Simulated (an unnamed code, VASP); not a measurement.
**CrAgSe2 in two plane-wave programs**

Wanted: the spread between two codes on one cell, functional and k mesh. The cell is taken from a series of VASP runs on this material, whose earlier steps may have relaxed, scaled or displaced it; both programs get it as it stands.

Program: the unnamed code. Level of theory: plane waves, with VASP 6.6.1 beside it; relaxation of cell and atoms at LDA, DFT+U. Results are calculated unless marked as measured.

## 1. The structure

Symmetry: R3m, No. 160, trigonal system. The conventional cell has a = 3.690 Å, b = 3.690 Å, c = 20.495 Å, α = 90.00°, β = 90.00°, γ = 120.00°. Nearest to Ag lie 4 Se at 2.48 to 2.68 Å. Nearest to Se lie 3 Cr at 2.56 Å and 3 Ag at 2.68 Å. Nearest to Se lie 1 Ag at 2.48 Å and 3 Cr at 2.50 Å. Cr has 6 Se at 2.50 to 2.56 Å nearest. Farther neighbours and most contacts between anions are not listed.

Coordinates:

```xyz
4
Lattice="1.8448 1.0651 6.8317 -1.8448 1.0651 6.8317 0.0000 -2.1301 6.8317" Properties=species:S:1:pos:R:3 pbc="T T T"
Ag    0.0000    0.0000   17.5369
Se    0.0000    0.0000    5.4989
Se    0.0000    0.0000   15.0608
Cr    0.0000    0.0000    0.0856
```

## 2. VASP: relaxation of cell and atoms, LDA, DFT+U

The relaxed volume is the usual yardstick between codes: its relative difference is about their pressure difference at one cell divided by the bulk modulus.

Lines of VASP's logs that name or quote its potential files are left out.

Input file INCAR:

```
SYSTEM = CrAgSe2
PREC = Accurate
ENCUT = 450
EDIFF = 1E-07
NELM = 100
ISMEAR = 0
SIGMA = 0.03
LREAL = .FALSE.
ALGO = Normal
GGA = CA
NBANDS = 27
ISPIN = 2
MAGMOM = 0 0 0 3
LDAU = .TRUE.
LDAUTYPE = 2
LDAUL = 2 -1 2
LDAUU = 5 0 3.7
LDAUJ = 0 0 0
LDAUPRINT = 1
LASPH = .TRUE.
LMAXMIX = 4
LORBIT = 11
LWAVE = .FALSE.
LCHARG = .FALSE.
KPAR = 8
IBRION = 2
NSW = 50
ISIF = 3
EDIFFG = -0.002
```

Input file POSCAR:

```
CrAgSe2
1.0
    1.8447544730      1.0650694916      6.8316772162
   -1.8447544730      1.0650694916      6.8316772162
    0.0000000000     -2.1301389832      6.8316772162
Ag Se Cr
1 2 1
Direct
    0.8556669933      0.8556669933      0.8556669933
    0.2683040801      0.2683040801      0.2683040801
    0.7348534852      0.7348534852      0.7348534852
    0.0041754414      0.0041754414      0.0041754414
```

Input file KPOINTS:

```
Automatic mesh
0
Gamma
10 10 10
0 0 0
```

Potentials, in the order of the species: Ag, Se and Cr_pv (LDA family, release 64).

Started as:

```bash
$ mpirun -np 8 vasp_std
```

Numbers of over 12 decimals in the logs are rounded to 6 here.

Output:

```text
[banner, memory and clock lines left out]
running    8 mpi-ranks, on    1 nodes
 distrk:  each k-point on    1 cores,    8 groups
 distr:  one band on    1 cores,    1 groups

 POSCAR found type information on POSCAR AgSeCr
 POSCAR found :  3 types and       4 ions
|                                                                             |
|           W    W    AA    RRRRR   N    N  II  N    N   GGGG   !!!           |
|           W    W   A  A   R    R  NN   N  II  NN   N  G    G  !!!           |
|           W    W  A    A  R    R  N N  N  II  N N  N  G       !!!           |
|           W WW W  AAAAAA  RRRRR   N  N N  II  N  N N  G  GGG   !            |
|           WW  WW  A    A  R   R   N   NN  II  N   NN  G    G                |
|           W    W  A    A  R    R  N    N  II  N    N   GGGG   !!!           |
|                                                                             |
|     For optimal performance we recommend to set                             |
|       NCORE = 2 up to number-of-cores-per-socket                            |
|     NCORE specifies how many cores store one orbital (NPAR=cpu/NCORE).      |
|     This setting can greatly improve the performance of VASP for DFT.       |
|     The default, NCORE=1 might be grossly inefficient on modern             |
|     multi-core architectures or massively parallel machines. Do your        |
|     Unfortunately you need to use the default for GW and RPA                |
|     calculations (for HF NCORE is supported but not extensively tested      |
|     yet).                                                                   |
|                                                                             |

 LDA part: xc-table for (Slater(with rela. corr.)+CA(PZ))
 , standard interpolation
 POSCAR, INCAR and KPOINTS ok, starting setup
 FFT: planning ... GRIDC
 FFT: planning ... GRID_SOFT
 FFT: planning ... GRID
 WAVECAR not read
 entering main loop
       N       E                     dE             d eps       ncg     rms          rms(c)
DAV:   1     0.248599166986E+03    0.24860E+03   -0.15642E+04 13072   0.110E+03
DAV:   2    -0.631214786107E+01   -0.25491E+03   -0.24388E+03 13089   0.296E+02
DAV:   3    -0.199464025666E+02   -0.13634E+02   -0.13420E+02 15429   0.721E+01
DAV:   4    -0.201575729627E+02   -0.21117E+00   -0.21058E+00 14979   0.885E+00
DAV:   5    -0.201621870316E+02   -0.46141E-02   -0.45918E-02 16659   0.128E+00    0.135E+01
DAV:   6    -0.206968863571E+02   -0.53470E+00   -0.18545E+01 14284   0.355E+01    0.132E+01
DAV:   7    -0.197142623661E+02    0.98262E+00   -0.54844E+00 14190   0.333E+01    0.582E+00
DAV:   8    -0.197295196684E+02   -0.15257E-01   -0.39755E-01 13928   0.371E+00    0.276E+00
DAV:   9    -0.197366200966E+02   -0.71004E-02   -0.47817E-02 15652   0.212E+00    0.602E-01
DAV:  10    -0.197379973739E+02   -0.13773E-02   -0.11333E-02 13878   0.631E-01    0.200E-01
DAV:  11    -0.197381099826E+02   -0.11261E-03   -0.34225E-04 15190   0.115E-01    0.106E-01
DAV:  12    -0.197381409816E+02   -0.30999E-04   -0.14033E-04 14608   0.862E-02    0.523E-02
DAV:  13    -0.197381528113E+02   -0.11830E-04   -0.31623E-05 15038   0.472E-02    0.228E-02
DAV:  14    -0.197381544762E+02   -0.16649E-05   -0.79698E-06 14949   0.228E-02    0.840E-03
DAV:  15    -0.197381549796E+02   -0.50342E-06   -0.92910E-07 14277   0.610E-03    0.324E-03
DAV:  16    -0.197381550202E+02   -0.40567E-07   -0.12910E-07  9592   0.293E-03
   1 F= -.19738155E+02 E0= -.19738155E+02  d E =-.197382E+02  mag=     3.0000
 curvature:   0.00 expect dE= 0.000E+00 dE for cont linesearch  0.000E+00
 trial: gam= 0.00000 g(F)=  0.168E-06 g(S)=  0.188E-04 ort = 0.000E+00 (trialstep = 0.100E+01)
 search vector abs. value=  0.189E-04
 bond charge predicted
       N       E                     dE             d eps       ncg     rms          rms(c)
DAV:   1    -0.197383791530E+02   -0.22417E-03   -0.40316E-03 12996   0.595E-01    0.121E-01
DAV:   2    -0.197382297987E+02    0.14935E-03   -0.11448E-03 13715   0.388E-01    0.967E-02
DAV:   3    -0.197381658955E+02    0.63903E-04   -0.18098E-04 13701   0.182E-01    0.295E-02
DAV:   4    -0.197381598482E+02    0.60473E-05   -0.20339E-05 13236   0.220E-02    0.173E-02
DAV:   5    -0.197381582916E+02    0.15566E-05   -0.32964E-06 14405   0.171E-02    0.958E-03
DAV:   6    -0.197381579345E+02    0.35706E-06   -0.52807E-07 14804   0.701E-03    0.421E-03
DAV:   7    -0.197381579081E+02    0.26492E-07   -0.12359E-07  9905   0.302E-03
   2 F= -.19738158E+02 E0= -.19738158E+02  d E =-.288790E-05  mag=     3.0000
 trial-energy change:   -0.000003  1 .order   -0.000005   -0.000019    0.000008
 step:   0.5620(harm=  0.7015)  dis= 0.00004  next Energy=   -19.738160 (dE=-0.487E-05)
 bond charge predicted
       N       E                     dE             d eps       ncg     rms          rms(c)
DAV:   1    -0.197382024662E+02   -0.44532E-04   -0.77720E-04 12927   0.262E-01    0.531E-02
DAV:   2    -0.197381738513E+02    0.28615E-04   -0.22112E-04 13673   0.171E-01    0.426E-02
DAV:   3    -0.197381614715E+02    0.12380E-04   -0.34624E-05 13670   0.799E-02    0.129E-02
DAV:   4    -0.197381603068E+02    0.11647E-05   -0.38997E-06 13062   0.959E-03    0.760E-03
DAV:   5    -0.197381600022E+02    0.30455E-06   -0.64693E-07 14033   0.764E-03    0.419E-03
DAV:   6    -0.197381599309E+02    0.71341E-07   -0.98334E-08  8937   0.312E-03
   3 F= -.19738160E+02 E0= -.19738160E+02  d E =-.491075E-05  mag=     3.0000
 curvature:  -0.27 expect dE=-0.296E-06 dE for cont linesearch -0.297E-07
 trial: gam=-0.01868 g(F)=  0.255E-06 g(S)=  0.823E-06 ort = 0.143E-05 (trialstep = 0.912E+00)
 search vector abs. value=  0.103E-05
 reached required accuracy - stopping structural energy minimisation
```

Parts of OUTCAR (step 2):

```text
ion  position               nearest neighbor table
   1  0.856  0.856  0.856-   3 2.48   2 2.68   2 2.68   2 2.68   4 3.04
   2  0.268  0.268  0.268-   4 2.56   4 2.56   4 2.56   1 2.68   1 2.68   1 2.68
   3  0.735  0.735  0.735-   1 2.48   4 2.50   4 2.50   4 2.50
   4  0.004  0.004  0.004-   3 2.50   3 2.50   3 2.50   2 2.56   2 2.56   2 2.56   1 3.04

  LATTYP: Found a trigonal (rhomboedric) cell.
 ALAT       =     7.1560677522
 COS(alpha) =     0.8670898181

 Subroutine GETGRP returns: Found  6 space group operations
 (whereof  6 operations were pure point group operations)

The static configuration has the point symmetry C_3v.

 Found    116 irreducible k-points:

   k-points           NKPTS =    116   k-points in BZ     NKDIM =    116   number of bands    NBANDS=     27

   dimension x,y,z NGX =    50 NGY =   50 NGZ =   50
   dimension x,y,z NGXF=   100 NGYF=  100 NGZF=  100

   ENCUT  =  450.0 eV  33.07 Ry    5.75 a.u.  12.38 12.38 12.38*2*pi/ulx,y,z

   NELECT =      35.0000    total number of electrons

 k-points in reciprocal lattice and weights: Automatic mesh
   0.00000000  0.00000000  0.00000000       0.001
   0.10000000  0.00000000 -0.00000000       0.006
   0.20000000  0.00000000 -0.00000000       0.006
   0.30000000 -0.00000000 -0.00000000       0.006
   0.40000000  0.00000000 -0.00000000       0.006
   0.50000000 -0.00000000  0.00000000       0.003
   0.10000000  0.10000000 -0.00000000       0.006
   0.20000000  0.10000000 -0.00000000       0.012
   0.30000000  0.10000000 -0.00000000       0.012
[...]
-0.30000000  0.20000000  0.20000000       0.006
[...]
0.0868 -0.0000 -0.0000  0.0727 -0.0000
 -0.0000  0.1375  0.0000  0.0000  0.0727
 -0.0000  0.0000  0.0337  0.0000  0.0000
  0.0727  0.0000  0.0000  0.1375  0.0000
 -0.0000  0.0727  0.0000  0.0000  0.0868

 occupancies and eigenvectors

  o =  0.0337  v =  0.0000  0.0000  0.0000  0.0000  0.0000 -0.0000 -0.0000 -1.0000  0.0000  0.0000      0.0000  0.0000  0.0000  0.0000  0.0000  0.0000  0.0000  0.0000  0.0000  0.0000
  o =  0.0352  v =  0.0000  0.0000  0.0000  0.0000  0.0000  0.8151  0.0000 -0.0000 -0.5793 -0.0000      0.0000  0.0000  0.0000  0.0000  0.0000  0.0000  0.0000  0.0000  0.0000  0.0000
  o =  0.0352  v =  0.0000  0.0000  0.0000  0.0000  0.0000  0.0000 -0.5793  0.0000 -0.0000  0.8151      0.0000  0.0000  0.0000  0.0000  0.0000  0.0000  0.0000  0.0000  0.0000  0.0000
  o =  0.1891  v =  0.0000  0.0000  0.0000  0.0000  0.0000  0.5793  0.0000  0.0000  0.8151 -0.0000      0.0000  0.0000  0.0000  0.0000  0.0000  0.0000  0.0000  0.0000  0.0000  0.0000
  o =  0.1891  v =  0.0000  0.0000  0.0000  0.0000  0.0000  0.0000  0.8151  0.0000 -0.0000  0.5793      0.0000  0.0000  0.0000  0.0000  0.0000  0.0000  0.0000  0.0000  0.0000  0.0000
  o =  0.4517  v = -0.5557  0.0000 -0.0000 -0.8314  0.0000  0.0000  0.0000  0.0000  0.0000  0.0000      0.0000  0.0000  0.0000  0.0000  0.0000  0.0000  0.0000  0.0000  0.0000  0.0000
  o =  0.4517  v = -0.0000 -0.8314  0.0000 -0.0000 -0.5557  0.0000  0.0000  0.0000  0.0000  0.0000      0.0000  0.0000  0.0000  0.0000  0.0000  0.0000  0.0000  0.0000  0.0000  0.0000
  o =  0.9069  v =  0.8314  0.0000  0.0000 -0.5557 -0.0000  0.0000  0.0000  0.0000  0.0000  0.0000      0.0000  0.0000  0.0000  0.0000  0.0000  0.0000  0.0000  0.0000  0.0000  0.0000
  o =  0.9069  v =  0.0000 -0.5557 -0.0000 -0.0000  0.8314  0.0000  0.0000  0.0000  0.0000  0.0000      0.0000  0.0000  0.0000  0.0000  0.0000  0.0000  0.0000  0.0000  0.0000  0.0000
  o =  0.9077  v = -0.0000  0.0000 -1.0000  0.0000 -0.0000  0.0000  0.0000  0.0000  0.0000  0.0000      0.0000  0.0000  0.0000  0.0000  0.0000  0.0000  0.0000  0.0000  0.0000  0.0000

 average (electrostatic) potential at core
       1 -72.8206       2 -59.0487       3 -58.8298       4 -71.6968

 E-fermi :   5.4339

 spin component 1
 k-point     1 :       0.0000    0.0000    0.0000
  band No.  band energies     occupation
    ...
     15       2.8221      1.00000
     16       2.8363      1.00000
     17       4.4728      1.00000
     18       5.3290      1.00000
     19       5.3290      1.00000
     20       7.1263      0.00000
     21       7.2871      0.00000
     22       7.2871      0.00000
     23       8.9822      0.00000
     24      10.1517      0.00000
    ...

 k-point     2 :       0.1000    0.0000   -0.0000
  band No.  band energies     occupation
    ...
     15       2.7345      1.00000
     16       2.8169      1.00000
     17       4.5280      1.00000
     18       4.8117      1.00000
     19       5.2462      1.00000
     20       6.6826      0.00000
     21       7.1938      0.00000
     22       7.7871      0.00000
     23       8.9821      0.00000
     24      10.7367      0.00000
    ...

 k-point     3 :       0.2000    0.0000   -0.0000
  band No.  band energies     occupation
    ...
     15       2.5228      1.00000
     16       2.7563      1.00000
     17       3.7914      1.00000
     18       4.8765      1.00000
     19       4.9654      1.00000
     20       5.9518      0.00000
     21       7.0308      0.00000
     22       8.6771      0.00000
     23       8.9817      0.00000
     24      10.9466      0.00000
    ...

 k-point     4 :       0.3000   -0.0000   -0.0000
  band No.  band energies     occupation
    ...
     15       2.3244      1.00000
     16       2.6818      1.00000
     17       3.3629      1.00000
     18       4.2856      1.00000
     19       4.5048      1.00000
     20       5.9972      0.00000
     21       6.9162      0.00000
     22       8.9798      0.00000
     23       9.3959      0.00000
     24      10.5394      0.00000
    ...

 k-point     5 :       0.4000    0.0000   -0.0000
  band No.  band energies     occupation
    ...
     15       2.6241      1.00000
     16       2.6479      1.00000
     17       3.0395      1.00000
     18       3.6676      1.00000
     19       3.9873      1.00000
     20       6.1291      0.00000
     21       6.8507      0.00000
     22       8.9785      0.00000
     23       9.6654      0.00000
     24      10.2556      0.00000
    ...

 k-point     6 :       0.5000   -0.0000    0.0000
  band No.  band energies     occupation
    ...
     15       2.8289      1.00000
     16       2.8876      1.00000
     17       2.9221      1.00000
     18       3.2130      1.00000
     19       3.6761      1.00000
     20       6.1652      0.00000
     21       6.8278      0.00000
     22       8.9776      0.00000
     23       9.5298      0.00000
     24      10.2814      0.00000
    ...

  Total        0.0043258      0.0043258     -0.0055537      0.0000000      0.0000000     -0.0000000
  in kB        0.0860895      0.0860895     -0.1105280      0.0000000      0.0000000     -0.0000000
  external PRESSURE =       0.0205503 kB  Pullay stress =       0.0000000 kB

  energy-cutoff  :      450.00
  volume of cell :       80.51
      direct lattice vectors                 reciprocal lattice vectors
     1.844618054  1.064990730  6.829996629     0.271058824  0.156495885  0.048804319
    -1.844618054  1.064990730  6.829996629    -0.271058824  0.156495885  0.048804319
     0.000000000 -2.129981460  6.829996629     0.000000000 -0.312991770  0.048804319

 POSITION                                       TOTAL-FORCE (eV/Angst)
 -----------------------------------------------------------------------------------
      0.00000      0.00000     17.53260         0.000000     -0.000000      0.001019
      0.00000      0.00000      5.49753        -0.000000     -0.000000     -0.001762
      0.00000      0.00000     15.05718         0.000000      0.000000      0.001032
      0.00000      0.00000      0.08554        -0.000000     -0.000000     -0.000289
 -----------------------------------------------------------------------------------
    total drift:                                0.000000     -0.000000      0.000608

  FREE ENERGIE OF THE ION-ELECTRON SYSTEM (eV)
  ---------------------------------------------------
  free  energy   TOTEN  =       -19.7381599309 eV

  energy  without entropy=      -19.7381599307  energy(sigma->0) =      -19.73815993

 reached required accuracy - stopping structural energy minimisation

 total charge
# of ion       s       p       d       tot
------------------------------------------
    1        0.339   0.261   9.471  10.071
    2        1.449   2.414   0.042   3.906
    3        1.447   2.418   0.041   3.906
    4        0.282   6.264   4.082  10.628
--------------------------------------------------
tot          3.517  11.357  13.636  28.511

 magnetization (x)
# of ion       s       p       d       tot
------------------------------------------
    1       -0.001  -0.006  -0.013  -0.021
    2       -0.004  -0.106   0.006  -0.104
    3       -0.007  -0.151   0.009  -0.149
    4        0.036   0.030   3.133   3.200
--------------------------------------------------
tot          0.024  -0.234   3.136   2.926

[... 6 further parts left out ...]
```

CONTCAR:

```
CrAgSe2
   1.00000000000000
     1.8446180538431518    1.0649907299630657    6.8299966294350360
    -1.8446180538431518    1.0649907299630657    6.8299966294350360
     0.0000000000000000   -2.1299814599261313    6.8299966294350360
  Ag              Se              Cr
     1     2     1
Direct
     0.8556667933171449    0.8556667933171449    0.8556667933171449
     0.2683031632041941    0.2683031632041941    0.2683031632041941
     0.7348555555102928    0.7348555555102928    0.7348555555102928
     0.0041744879683679    0.0041744879683679    0.0041744879683679
```

The cell holds one magnetic atom, so no antiferromagnetic order fits into it.

(Continued in part 2 of 2.)

[Lines on the potential files, build, host, timing and source positions are cut from VASP's logs without a mark.]

[Logs are printed without paths, hosts, clocks, repeated set-up lines and the standing remarks that a program may print on its own settings, such as how far it seeks lower states.]

[Hosts, paths, dates, database ids (printed as entryN), source tags and the programs' standing remarks are cut or masked in the printed files.]
